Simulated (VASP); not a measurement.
# Pr4Hg (I-43m) in VASP: relaxation of cell and atoms with PBE

Aim: the relaxation of cell and atoms of Pr4Hg with PBE.

Everything below comes from runs of VASP 6.6.1. Logs are shortened: lines on timing, memory, paths and dates and some standing lists are left out, and cuts for length are marked.

## (1) The cell of the first run

It takes space group I-43m (No. 217, cubic). The conventional cell has a = 6.938 Å, b = 6.938 Å, c = 6.938 Å, α = 90.00°, β = 90.00°, γ = 90.00°. Within 2.9 Å of Pr (site symmetry 3m) lie 1 Hg at 2.22 Å. Hg (site symmetry -43m) has 4 Pr at 2.22 Å within 2.9 Å.

The cell was generated, and may not be a known phase.

## (2) Relaxation of cell and atoms, PBE

The input, INCAR:

```
PREC = Accurate ; ENCUT = 500
EDIFF = 1E-7 ; ISMEAR = 0
SIGMA = 0.2 ; LREAL = False
LASPH = True ; NELM = 200
ALGO = Normal ; ISIF = 3
LWAVE = False ; LCHARG = False
GGA = PE ; IBRION = 2
NSW = 36 ; EDIFFG = -0.08
GGA_COMPAT = False ; NELMIN = 4
LMAXMIX = 6
```

The input, KPOINTS:

```
Automatic mesh
0
Gamma
  3 3 3
```

The input, POSCAR:

```
Pr4Hg
1.0
   -3.4687889700      3.4687889700      3.4687889700
    3.4687889700     -3.4687889700      3.4687889700
    3.4687889700      3.4687889700     -3.4687889700
Pr Hg
4 1
Direct
    0.0000000000      0.6305807800      0.0000000000
    0.3694192200      0.3694192200      0.3694192200
    0.0000000000      0.0000000000      0.6305807800
    0.6305807800      0.0000000000      0.0000000000
    0.0000000000      0.0000000000      0.0000000000
```

Potentials or basis: VASP PAW PBE potentials, release 64 (Pr_3, Hg), 4f in core.

Launch:

```
> cat potpaw_PBE.64/Pr_3/POTCAR potpaw_PBE.64/Hg/POTCAR > POTCAR
> mpirun -np 1 vasp_std > vasp.out
```

OUTCAR:

```text
PREC = Accurate
   ENCUT = 500
   EDIFF = 1E-7
   ISMEAR = 0
   LREAL = False
   LASPH = True
   NELM = 200
   ISIF = 3
   GGA = PE
   IBRION = 2
   NSW = 36
   EDIFFG = -0.08
   NELMIN = 4

 ion  position               nearest neighbor table
   1  0.000  0.631  0.000-   5 2.22   3 3.62   4 3.62   2 3.62   4 3.70   3 3.70   2 3.70   3 3.70
                             4 3.70   2 3.70   5 3.79
   2  0.369  0.369  0.369-   5 2.22   3 3.62   1 3.62   4 3.62   3 3.70   4 3.70   3 3.70   1 3.70
                             4 3.70   1 3.70   5 3.79
   3  0.000  0.000  0.631-   5 2.22   1 3.62   4 3.62   2 3.62   2 3.70   4 3.70   1 3.70   1 3.70
                             4 3.70   2 3.70   5 3.79
   4  0.631  0.000  0.000-   5 2.22   1 3.62   3 3.62   2 3.62   2 3.70   3 3.70   1 3.70   2 3.70
                             1 3.70   3 3.70   5 3.79
   5  0.000  0.000  0.000-   1 2.22   2 2.22   3 2.22   4 2.22   1 3.79   3 3.79   4 3.79   2 3.79

  LATTYP: Found a body centered cubic cell.
 ALAT       =     6.9375779400

  Lattice vectors:

 A1 = (  -3.4687889700,   3.4687889700,   3.4687889700)
 A2 = (   3.4687889700,  -3.4687889700,   3.4687889700)
 A3 = (   3.4687889700,   3.4687889700,  -3.4687889700)

Analysis of symmetry for initial positions (statically):
=====================================================================
 Subroutine PRICEL returns:
 Original cell was already a primitive cell.

 Routine SETGRP: Setting up the symmetry group for a
 body centered cubic supercell.

 Subroutine GETGRP returns: Found 24 space group operations
 (whereof 24 operations were pure point group operations)
 out of a pool of 48 trial point group operations.

The static configuration has the point symmetry T_d .

Analysis of symmetry for dynamics (positions and initial velocities):
=====================================================================
 Subroutine PRICEL returns:
 Original cell was already a primitive cell.

 Routine SETGRP: Setting up the symmetry group for a
 body centered cubic supercell.

 Subroutine GETGRP returns: Found 24 space group operations
 (whereof 24 operations were pure point group operations)
 out of a pool of 48 trial point group operations.

The dynamic configuration has the point symmetry T_d .

 Subroutine INISYM returns: Found 24 space group operations
 (whereof 24 operations are pure point group operations),
 and found     1 'primitive' translations

----------------------------------------------------------------------------------------

                                     Primitive cell

  volume of cell :     166.9528

  direct lattice vectors                    reciprocal lattice vectors
    -3.468788970  3.468788970  3.468788970     0.000000000  0.144142525  0.144142525
     3.468788970 -3.468788970  3.468788970     0.144142525  0.000000000  0.144142525
     3.468788970  3.468788970 -3.468788970     0.144142525  0.144142525  0.000000000

  length of vectors
     6.008118737  6.008118737  6.008118737     0.203848313  0.203848313  0.203848313

  position of ions in fractional coordinates (direct lattice)
     0.000000000  0.630580780  0.000000000
     0.369419220  0.369419220  0.369419220
     0.000000000  0.000000000  0.630580780
     0.630580780  0.000000000  0.000000000
     0.000000000  0.000000000  0.000000000

  ion indices of the primitive-cell ions
   primitive index   ion index
                 1           1
                 2           2
                 3           3
                 4           4
                 5           5

----------------------------------------------------------------------------------------

 KPOINTS: Automatic mesh

Automatic generation of k-mesh.
 Grid dimensions read from file:
 generate k-points for:    3    3    3

 Generating k-lattice:

  Cartesian coordinates                     Fractional coordinates (reciprocal lattice)
     0.000000000  0.048047508  0.048047508     0.333333333  0.000000000  0.000000000
     0.048047508  0.000000000  0.048047508     0.000000000  0.333333333  0.000000000
     0.048047508  0.048047508  0.000000000     0.000000000  0.000000000  0.333333333

  Length of vectors
     0.067949438  0.067949438  0.067949438

  Shift w.r.t. Gamma in fractional coordinates (k-lattice)
     0.000000000  0.000000000  0.000000000

 Subroutine IBZKPT returns following result:
 ===========================================

 Found      4 irreducible k-points:

 Following reciprocal coordinates:
            Coordinates               Weight
  0.000000  0.000000  0.000000      1.000000
  0.333333  0.000000  0.000000     12.000000
  0.333333  0.333333  0.000000      8.000000
 -0.333333  0.333333  0.333333      6.000000
   k-points           NKPTS =      4   k-points in BZ     NKDIM =      4   number of bands    NBANDS=     33
   number of dos      NEDOS =    301   number of ions     NIONS =      5
   total plane-waves  NPLWV = 110592
   dimension x,y,z NGX =    48 NGY =   48 NGZ =   48
   dimension x,y,z NGXF=    96 NGYF=   96 NGZF=   96
   ions per type =               4   1
   NGX,Y,Z   is equivalent  to a cutoff of  13.28, 13.28, 13.28 a.u.
   NGXF,Y,Z  is equivalent  to a cutoff of  26.56, 26.56, 26.56 a.u.
 SYSTEM =  unknown system
   PREC   = accura    normal or accurate (medium, high low for compatibility)
   ISTART =      0    job   : 0-new  1-cont  2-samecut
   ICHARG =      2    charge: 1-file 2-atom 10-const
   ISPIN  =      1    spin polarized calculation?
   LNONCOLLINEAR =      F non collinear calculations
   LSORBIT =      F    spin-orbit coupling
   LASPH  =      T    aspherical Exc in radial PAW
   ENCUT  =  500.0 eV  36.75 Ry    6.06 a.u.  10.95 10.95 10.95*2*pi/ulx,y,z
   NELM   =    200;   NELMIN=  4; NELMDL= -5     # of ELM steps
   EDIFF  = 0.1E-06   stopping-criterion for ELM
   LREAL  =      F    real-space projection
   EDIFFG = -.8E-01   stopping-criterion for IOM
   NSW    =     36    number of steps for IOM
   IBRION =      2    ionic relax: 0-MD 1-quasi-New 2-CG
   NFREE  =      1    steps in history (QN), initial steepest desc. (CG)
   ISIF   =      3    stress and relaxation
   ISYM   =      2    0-nonsym 1-usesym 2-fastsym
   POTIM  = 0.5000    time-step for ionic-motion
   TEBEG  =    0.0;   TEEND  =   0.0 temperature during run
   PSTRESS=    0.0 pullay stress
   NELECT =      56.0000    total number of electrons
   NUPDOWN=      -1.0000    fix difference up-down
   EMIN   =  10.00;   EMAX   =-10.00  energy-range for DOS
   EFERMI =   0.00;   METHOD = LEGACY
   ISMEAR =     0;   SIGMA  =   0.20  broadening in eV -4-tet -1-fermi 0-gaus
   EFERMI_NEDOS =   21; number of points for ismear=-14 and -15
   IALGO  =     38    algorithm
   IMIX   =      4    mixing-type and parameters
     AMIX     =   0.40;   BMIX     =  1.00
     AMIX_MAG =   1.60;   BMIX_MAG =  1.00
  volume/ion in A,a.u.               =      33.39       225.33
  Fermi-wavevector in a.u.,A,eV,Ry     =   1.137469  2.149505 17.603709  1.293836
  Thomas-Fermi vector in A             =   2.274174
   LORBIT       =      0    0 simple, 1 ext, 2 COOP (PROOUT), +10 PAW based schemes
   GGA     = PE    functional components
   LHFCALC =     F    Hartree Fock is set to
   AEXX    =    0.0000 exact exchange contribution
   IVDW    =     0    specifies the selected vdW correction
   LEPSILON=     F    determine dielectric tensor
   LRPA    =     F    only Hartree local field effects (RPA)
 conjugate gradient relaxation of ions
 non-spin polarized calculation
 Gauss-broadening in eV      SIGMA  =   0.20
  energy-cutoff  :      500.00
  volume of cell :      166.95
 maximum number of plane-waves:      4276
 NGX is ok and might be reduce to    48
   NGX = 21   NGY = 21   NGZ = 21

--------------------------------------- Ionic step        1  -------------------------------------------

 number of electron      55.9999998 magnetization

 Free energy of the ion-electron system (eV)
  ---------------------------------------------------
  ext. energy  EPLUGINS =         0.00000000
  ---------------------------------------------------
  free energy    TOTEN  =        -1.22446177 eV

  energy without entropy =       -1.12706614  energy(sigma->0) =       -1.17576395

 E-fermi :   3.7602     XC(G=0):  -9.5182

 val. band max:        3.7067196705   @ k =  -0.3333   0.3333   0.3333
 cond. band min:       3.8817448226   @ k =   0.3333   0.3333   0.0000
 fundamental gap:      0.1750251521
 Fermi energy:         3.7602467749

 k-point     1 :       0.0000    0.0000    0.0000
  band No.  band energies     occupation
      1     -33.2714      2.00000
      2     -33.0747      2.00000
      3     -33.0747      2.00000
      4     -33.0747      2.00000
      5     -16.5406      2.00000
      6     -16.2973      2.00000
[... 243 lines left out ...]
  FREE ENERGIE OF THE ION-ELECTRON SYSTEM (eV)
  ---------------------------------------------------
  free  energy   TOTEN  =        -8.4188683107 eV

  energy  without entropy=       -7.9175153146  energy(sigma->0) =       -8.16819181

 E-fermi :  -0.3236     XC(G=0):  -6.2204

 val. band max:       -0.3251301863   @ k =   0.3333   0.0000   0.0000
 cond. band min:      -0.3224045326   @ k =   0.3333   0.0000   0.0000
 fundamental gap:      0.0027256537
 Fermi energy:        -0.3235578604

 k-point     1 :       0.0000    0.0000    0.0000
  band No.  band energies     occupation
      1     -38.6921      2.00000
      2     -38.6902      2.00000
      3     -38.6902      2.00000
      4     -38.6902      2.00000
      5     -20.5310      2.00000
      6     -20.5310      2.00000
[... 133 lines left out ...]
     32      -0.1938      0.35893
     33      -0.1695      0.27610

[... ionic steps 4 to 13 ...]

--------------------------------------- Ionic step       14  -------------------------------------------

 number of electron      56.0000004 magnetization

------------------------ aborting loop because EDIFF is reached ----------------------------------------

  FORCE on cell =-STRESS in cart. coord.  units (eV):
  Direction    XX          YY          ZZ          XY          YZ          ZX
  --------------------------------------------------------------------------------------
  -------------------------------------------------------------------------------------
  Total        3.7528935      3.7528935      3.7528935      0.0000000     -0.0000000     -0.0000000
  in kB       33.5204555     33.5204555     33.5204555      0.0000000     -0.0000000     -0.0000000
  external PRESSURE =      33.5204555 kB  Pullay stress =       0.0000000 kB
[... 63 lines left out ...]
  energy  without entropy=      -17.6347421254  energy(sigma->0) =      -17.72989637

--------------------------------------- Ionic step       16  -------------------------------------------

 number of electron      55.9999999 magnetization

 Free energy of the ion-electron system (eV)
  ---------------------------------------------------
  ext. energy  EPLUGINS =         0.00000000
  ---------------------------------------------------
  free energy    TOTEN  =       -17.85712368 eV

  energy without entropy =      -17.65884305  energy(sigma->0) =      -17.75798337

 E-fermi :   2.5946     XC(G=0):  -9.0489

 val. band max:        2.5933643015   @ k =   0.3333   0.0000   0.0000
 cond. band min:       2.6466648527   @ k =  -0.3333   0.3333   0.3333
 fundamental gap:      0.0533005512
 Fermi energy:         2.5946161276

 k-point     1 :       0.0000    0.0000    0.0000
  band No.  band energies     occupation
      1     -34.1917      2.00000
      2     -34.0877      2.00000
      3     -34.0877      2.00000
      4     -34.0877      2.00000
      5     -16.4030      2.00000
      6     -16.4030      2.00000
[... 165 lines left out ...]
  FREE ENERGIE OF THE ION-ELECTRON SYSTEM (eV)
  ---------------------------------------------------
  free  energy   TOTEN  =       -17.8571236789 eV

  energy  without entropy=      -17.6588430539  energy(sigma->0) =      -17.75798337

 reached required accuracy - stopping structural energy minimisation
```

Run time: 5.2 min. Hardware: 1 thread of Intel Xeon 6975P-C (Granite Rapids), shared host; peak memory 0.35 GiB.

Results:

- Free energy: -17.8571 eV
- Relaxed volume: 39.12 Å³/atom
- Relaxed cell: a = 6.334 Å, b = 6.334 Å, c = 6.334 Å, α = 109.47°, β = 109.47°, γ = 109.47°
- Space group after relaxing (to 0.1 Å): I-43m (No. 217)
- Energy gained by relaxing: 3326.5 meV/atom
- Ionic steps: 16
- Pressure after relaxing: -0.2 GPa
- Largest force after relaxing: 0.067 eV/Å
- Band gap on the k mesh: zero (bands 28 and 29 overlap by 0.46 eV)

Forces on the atoms (eV/Å):
```
Pr  -0.039  0.039 -0.039
Pr   0.039  0.039  0.039
Pr  -0.039 -0.039  0.039
Pr   0.039 -0.039 -0.039
Hg   0.000  0.000  0.000
```

Step by step:
```csv
step,energy change (eV),largest force (eV/Å),pressure (GPa),volume (Å³)
1,0.0000,17.9614,49.98,166.95
2,-5.7508,0.0179,-3.46,566.29
3,-7.1944,0.0057,-3.93,503.11
4,-8.5654,0.0255,-4.50,450.92
5,-14.3641,0.1574,-5.74,285.85
6,-15.7173,1.2005,-0.13,221.10
7,-15.7543,0.6960,-2.14,232.92
8,-15.7662,0.8619,-1.47,228.51
9,-15.7643,0.9179,-1.25,227.15
10,-15.9521,0.9618,-0.41,216.96
11,-16.1586,1.1029,3.42,188.23
12,-16.2361,0.9683,3.25,187.34
13,-16.4020,0.6056,2.96,184.66
14,-16.4883,0.1268,3.35,179.38
15,-16.6006,0.0965,1.50,186.98
16,-16.6327,0.0667,-0.20,195.58
```

Final structure:
```
Pr Hg
1.0
    -3.65670    3.65670    3.65670
     3.65670   -3.65670    3.65670
     3.65670    3.65670   -3.65670
Pr Hg
4 1
Direct
  0.00000 0.51079 0.00000
  0.48921 0.48921 0.48921
  0.00000 0.00000 0.51079
  0.51079 0.00000 0.00000
  0.00000 0.00000 0.00000
```

Levels at points of the mesh, in eV from the Fermi level:
| k point | band 24 | band 25 | band 26 | band 27 | band 28 | band 29 | band 30 | band 31 | band 32 | band 33 |
| --- | --- | --- | --- | --- | --- | --- | --- | --- | --- | --- |
| (0.00, 0.00, 0.00) | -1.29 | -1.29 | -0.40 | -0.40 | 0.25 | 0.25 | 0.25 | 1.83 | 1.83 | 1.83 |

Caveat: the k points lie up to 0.40 Å⁻¹ apart in the final cell; the volume moved by over 15 % at a fixed basis, so the end points are rough; the highest band is partly filled, so the run has too few bands; spin-orbit coupling is left out, which moves the levels of the heavy elements; the 4f electrons are frozen in the core, so they carry no moment and show no levels; the relaxation stopped at a loose force limit of 0.08 eV/Å, so its end isn't a converged minimum.

The gap in the log of VASP goes by the Fermi energy; the results here count the filled bands.